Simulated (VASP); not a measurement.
# GdTl (Pm-3m) in VASP: a series of runs, part 2 of 2

VASP 6.6.1.

**3. Electric field gradients, LDA, collinear spin, ferromagnetic start (27.18 Å³/atom)**

This run uses another cell than the first one, of 27.18 Å³/atom.

Contents of INCAR:

```
SYSTEM = GdTl
  PREC = Accurate
  ENCUT = 520
  EDIFF = 1E-8
  ISMEAR = -1
  SIGMA = 0.05
  LREAL = .FALSE.
  LASPH = .TRUE.
  NELM = 150
  ALGO = Normal
  ISIF = 2
  LWAVE = .FALSE.
  LCHARG = .FALSE.
  ISPIN = 2
  MAGMOM = 7 0
  LORBIT = 11
  LMAXMIX = 6
  GGA = CA
  LEFG = .TRUE.
  NBANDS = 26
```

Contents of KPOINTS:

```
regular mesh
0
G
  10 10 10
  0 0 0
```

Contents of POSCAR:

```
GdTl
1.0
    3.7879696838      0.0000000000      0.0000000000
    0.0000000000      3.7879696838      0.0000000000
    0.0000000000      0.0000000000      3.7879696838
Gd Tl
1 1
Direct
    0.0000000000      0.0000000000      0.0000000000
    0.5000000000      0.5000000000      0.5000000000
```

Potentials or basis: VASP PAW PBE potentials, release 64 (Gd, Tl_d).

On the command line:

```
> cat potpaw_PBE.64/Gd/POTCAR potpaw_PBE.64/Tl_d/POTCAR > POTCAR
> mpirun -np 1 vasp_std > vasp.out
```

OUTCAR:

```text
SYSTEM = GdTl
   PREC = Accurate
   ENCUT = 520
   EDIFF = 1E-8
   ISMEAR = -1
   LREAL = .FALSE.
   LASPH = .TRUE.
   NELM = 150
   ISIF = 2
   ISPIN = 2
   LORBIT = 11
   GGA = CA

 ion  position               nearest neighbor table
   1  0.000  0.000  0.000-   2 3.28   2 3.28   2 3.28   2 3.28   2 3.28   2 3.28   2 3.28   2 3.28

   2  0.500  0.500  0.500-   1 3.28   1 3.28   1 3.28   1 3.28   1 3.28   1 3.28   1 3.28   1 3.28

  LATTYP: Found a simple cubic cell.
 ALAT       =     3.7879696838

  Lattice vectors:

 A1 = (   3.7879696838,   0.0000000000,   0.0000000000)
 A2 = (   0.0000000000,   3.7879696838,   0.0000000000)
 A3 = (   0.0000000000,   0.0000000000,   3.7879696838)

Analysis of symmetry for initial positions (statically):
=====================================================================
 Subroutine PRICEL returns:
 Original cell was already a primitive cell.

 Routine SETGRP: Setting up the symmetry group for a
 simple cubic supercell.

 Subroutine GETGRP returns: Found 48 space group operations
 (whereof 48 operations were pure point group operations)
 out of a pool of 48 trial point group operations.

The static configuration has the point symmetry O_h .

Analysis of symmetry for dynamics (positions and initial velocities):
[... 1575 lines left out ...]
     26      14.7051      0.00000

 [... further k-points ...]
[... 5 lines left out ...]
  --------------------------------------------------------------------------------------
  -------------------------------------------------------------------------------------
  Total       -0.8578138     -0.8578138     -0.8578138      0.0000000     -0.0000000      0.0000000
  in kB      -25.2862338    -25.2862338    -25.2862338      0.0000000     -0.0000000      0.0000000
  external PRESSURE =     -25.2862338 kB  Pullay stress =       0.0000000 kB

 VOLUME and BASIS-vectors are now :
 -----------------------------------------------------------------------------
  energy-cutoff  :      520.00
  volume of cell :       54.35
      direct lattice vectors                 reciprocal lattice vectors
     3.787969684  0.000000000  0.000000000     0.263993665  0.000000000  0.000000000
     0.000000000  3.787969684  0.000000000     0.000000000  0.263993665  0.000000000
     0.000000000  0.000000000  3.787969684     0.000000000  0.000000000  0.263993665

 POSITION                                       TOTAL-FORCE (eV/Angst)
 -----------------------------------------------------------------------------------
      0.00000      0.00000      0.00000         0.000000      0.000000      0.000000
      1.89398      1.89398      1.89398         0.000000      0.000000      0.000000
 -----------------------------------------------------------------------------------
    total drift:                               -0.000000      0.000000      0.000000

  FREE ENERGIE OF THE ION-ELECTRON SYSTEM (eV)
  ---------------------------------------------------
  free  energy   TOTEN  =       -15.6342170404 eV

  energy  without entropy=      -15.6186041782  energy(sigma->0) =      -15.62641061

 Electric field gradients (V/A^2)
---------------------------------------------------------------------
 ion       V_xx      V_yy      V_zz      V_xy      V_xz      V_yz
---------------------------------------------------------------------
   1      -0.000     0.000    -0.000    -0.000    -0.000     0.000
   2      -0.000    -0.000    -0.000    -0.000     0.000     0.000
---------------------------------------------------------------------

 Electric field gradients after diagonalization (V/A^2)
 (convention: |V_zz| > |V_xx| > |V_yy|)
----------------------------------------------------------------------
 ion       V_xx      V_yy      V_zz     asymmetry (V_yy - V_xx)/ V_zz
----------------------------------------------------------------------
   1       0.000    -0.000    -0.000       0.469
   2      -0.000    -0.000    -0.000      -0.005
----------------------------------------------------------------------

           NMR quadrupolar parameters

 Cq : quadrupolar parameter    Cq=e*Q*V_zz/h
 eta: asymmetry parameters     (V_yy - V_xx)/ V_zz
 Q  : nuclear electric quadrupole moment in mb (millibarn)
----------------------------------------------------------------------
 ion       Cq(MHz)       eta       Q (mb)
----------------------------------------------------------------------
   1      -0.000       0.469       1.000
   2      -0.000      -0.005       1.000
----------------------------------------------------------------------

 total charge

# of ion       s       p       d       f       tot
--------------------------------------------------
    1        2.034   5.560   0.516   7.088  15.199
    2        1.083   0.687   9.600   0.000  11.371
--------------------------------------------------
tot          3.117   6.247  10.117   7.088  26.570

 magnetization (x)

# of ion       s       p       d       f       tot
--------------------------------------------------
    1       -0.000  -0.054   0.155   6.693   6.794
    2       -0.010  -0.007   0.006   0.000  -0.011
--------------------------------------------------
tot         -0.010  -0.061   0.161   6.693   6.783
```

OSZICAR:

```text
N       E                     dE             d eps       ncg     rms          rms(c)
DAV:   1     0.187147706260E+03    0.18715E+03   -0.12707E+04  8224   0.606E+03
DAV:   2     0.105025233457E+02   -0.17665E+03   -0.15277E+03  8058   0.454E+02
[... 19 lines left out ...]
DAV:  22    -0.156342170433E+02   -0.15947E-07   -0.77383E-07  9784   0.596E-03    0.103E-02
DAV:  23    -0.156342170843E+02   -0.40975E-07   -0.48759E-08  7260   0.333E-03    0.105E-02
DAV:  24    -0.156342170613E+02    0.23038E-07   -0.24256E-07  7080   0.122E-02    0.576E-03
DAV:  25    -0.156342170506E+02    0.10617E-07   -0.13684E-07  7118   0.899E-03    0.539E-03
DAV:  26    -0.156342170401E+02    0.10515E-07   -0.35941E-08  5904   0.468E-03    0.868E-04
DAV:  27    -0.156342170404E+02   -0.30286E-09   -0.27782E-09  3874   0.520E-04
   1 F= -.15634217E+02 E0= -.15626411E+02  d E =-.156129E-01  mag=     7.1623
```

Run time: 1.8 min. Hardware: 1 thread of Intel Xeon 6975P-C (Granite Rapids), shared host; peak memory 0.26 GiB.

What came out:

```
Free energy                                           : -15.6342 eV
Pressure                                              : -2.5 GPa
Net moment                                            : 7.16 μB per cell
Site moments                                          : Gd +6.79; Tl -0.01 μB
Largest electric field gradient by atom               : under 0.05 V/Å² on every atom
Valence electrons inside the program's atomic spheres : Gd 15.20; Tl 11.37
```

Levels at points of the mesh, in eV from the Fermi level:
Spin up:
| k point | band 15 | band 16 | band 17 | band 18 | band 19 | band 20 | band 21 | band 22 | band 23 | band 24 |
| --- | --- | --- | --- | --- | --- | --- | --- | --- | --- | --- |
| (0.00, 0.00, 0.00) | -4.41 | -4.41 | -4.35 | -0.38 | -0.38 | 3.29 | 3.29 | 3.29 | 3.56 | 3.56 |
| (0.50, 0.00, 0.00) | -4.36 | -4.36 | -4.34 | -4.16 | -0.25 | 0.44 | 0.44 | 3.45 | 4.60 | 7.38 |
| (0.50, 0.50, 0.00) | -4.39 | -4.37 | -4.35 | -1.12 | -1.12 | -0.30 | 2.30 | 2.30 | 4.17 | 4.76 |
| (0.50, 0.50, 0.50) | -4.36 | -4.36 | -3.69 | -2.64 | -2.64 | -2.64 | 4.73 | 4.73 | 4.73 | 4.90 |
Spin down:
```
           k point  band 9  band 10  band 11  band 12  band 13  band 14  band 15  band 16
(0.00, 0.00, 0.00)  -11.35    -8.79     0.26     0.26     0.26     0.32     0.32     0.32
(0.50, 0.00, 0.00)  -11.30    -6.58    -3.81     0.27     0.30     0.36     0.36     0.40
(0.50, 0.50, 0.00)  -11.13    -6.35    -0.99    -0.99     0.25     0.31     0.31     0.37
(0.50, 0.50, 0.50)  -11.13    -4.53    -2.33    -2.33    -2.33     0.33     0.33     0.33
```

Caveat: the PAW data sets were made with another functional, which shifts forces and pressure a little; spin-orbit coupling is left out, which moves the levels of the heavy elements; semilocal functionals describe open f shells poorly, which spoils levels, moments and volumes.
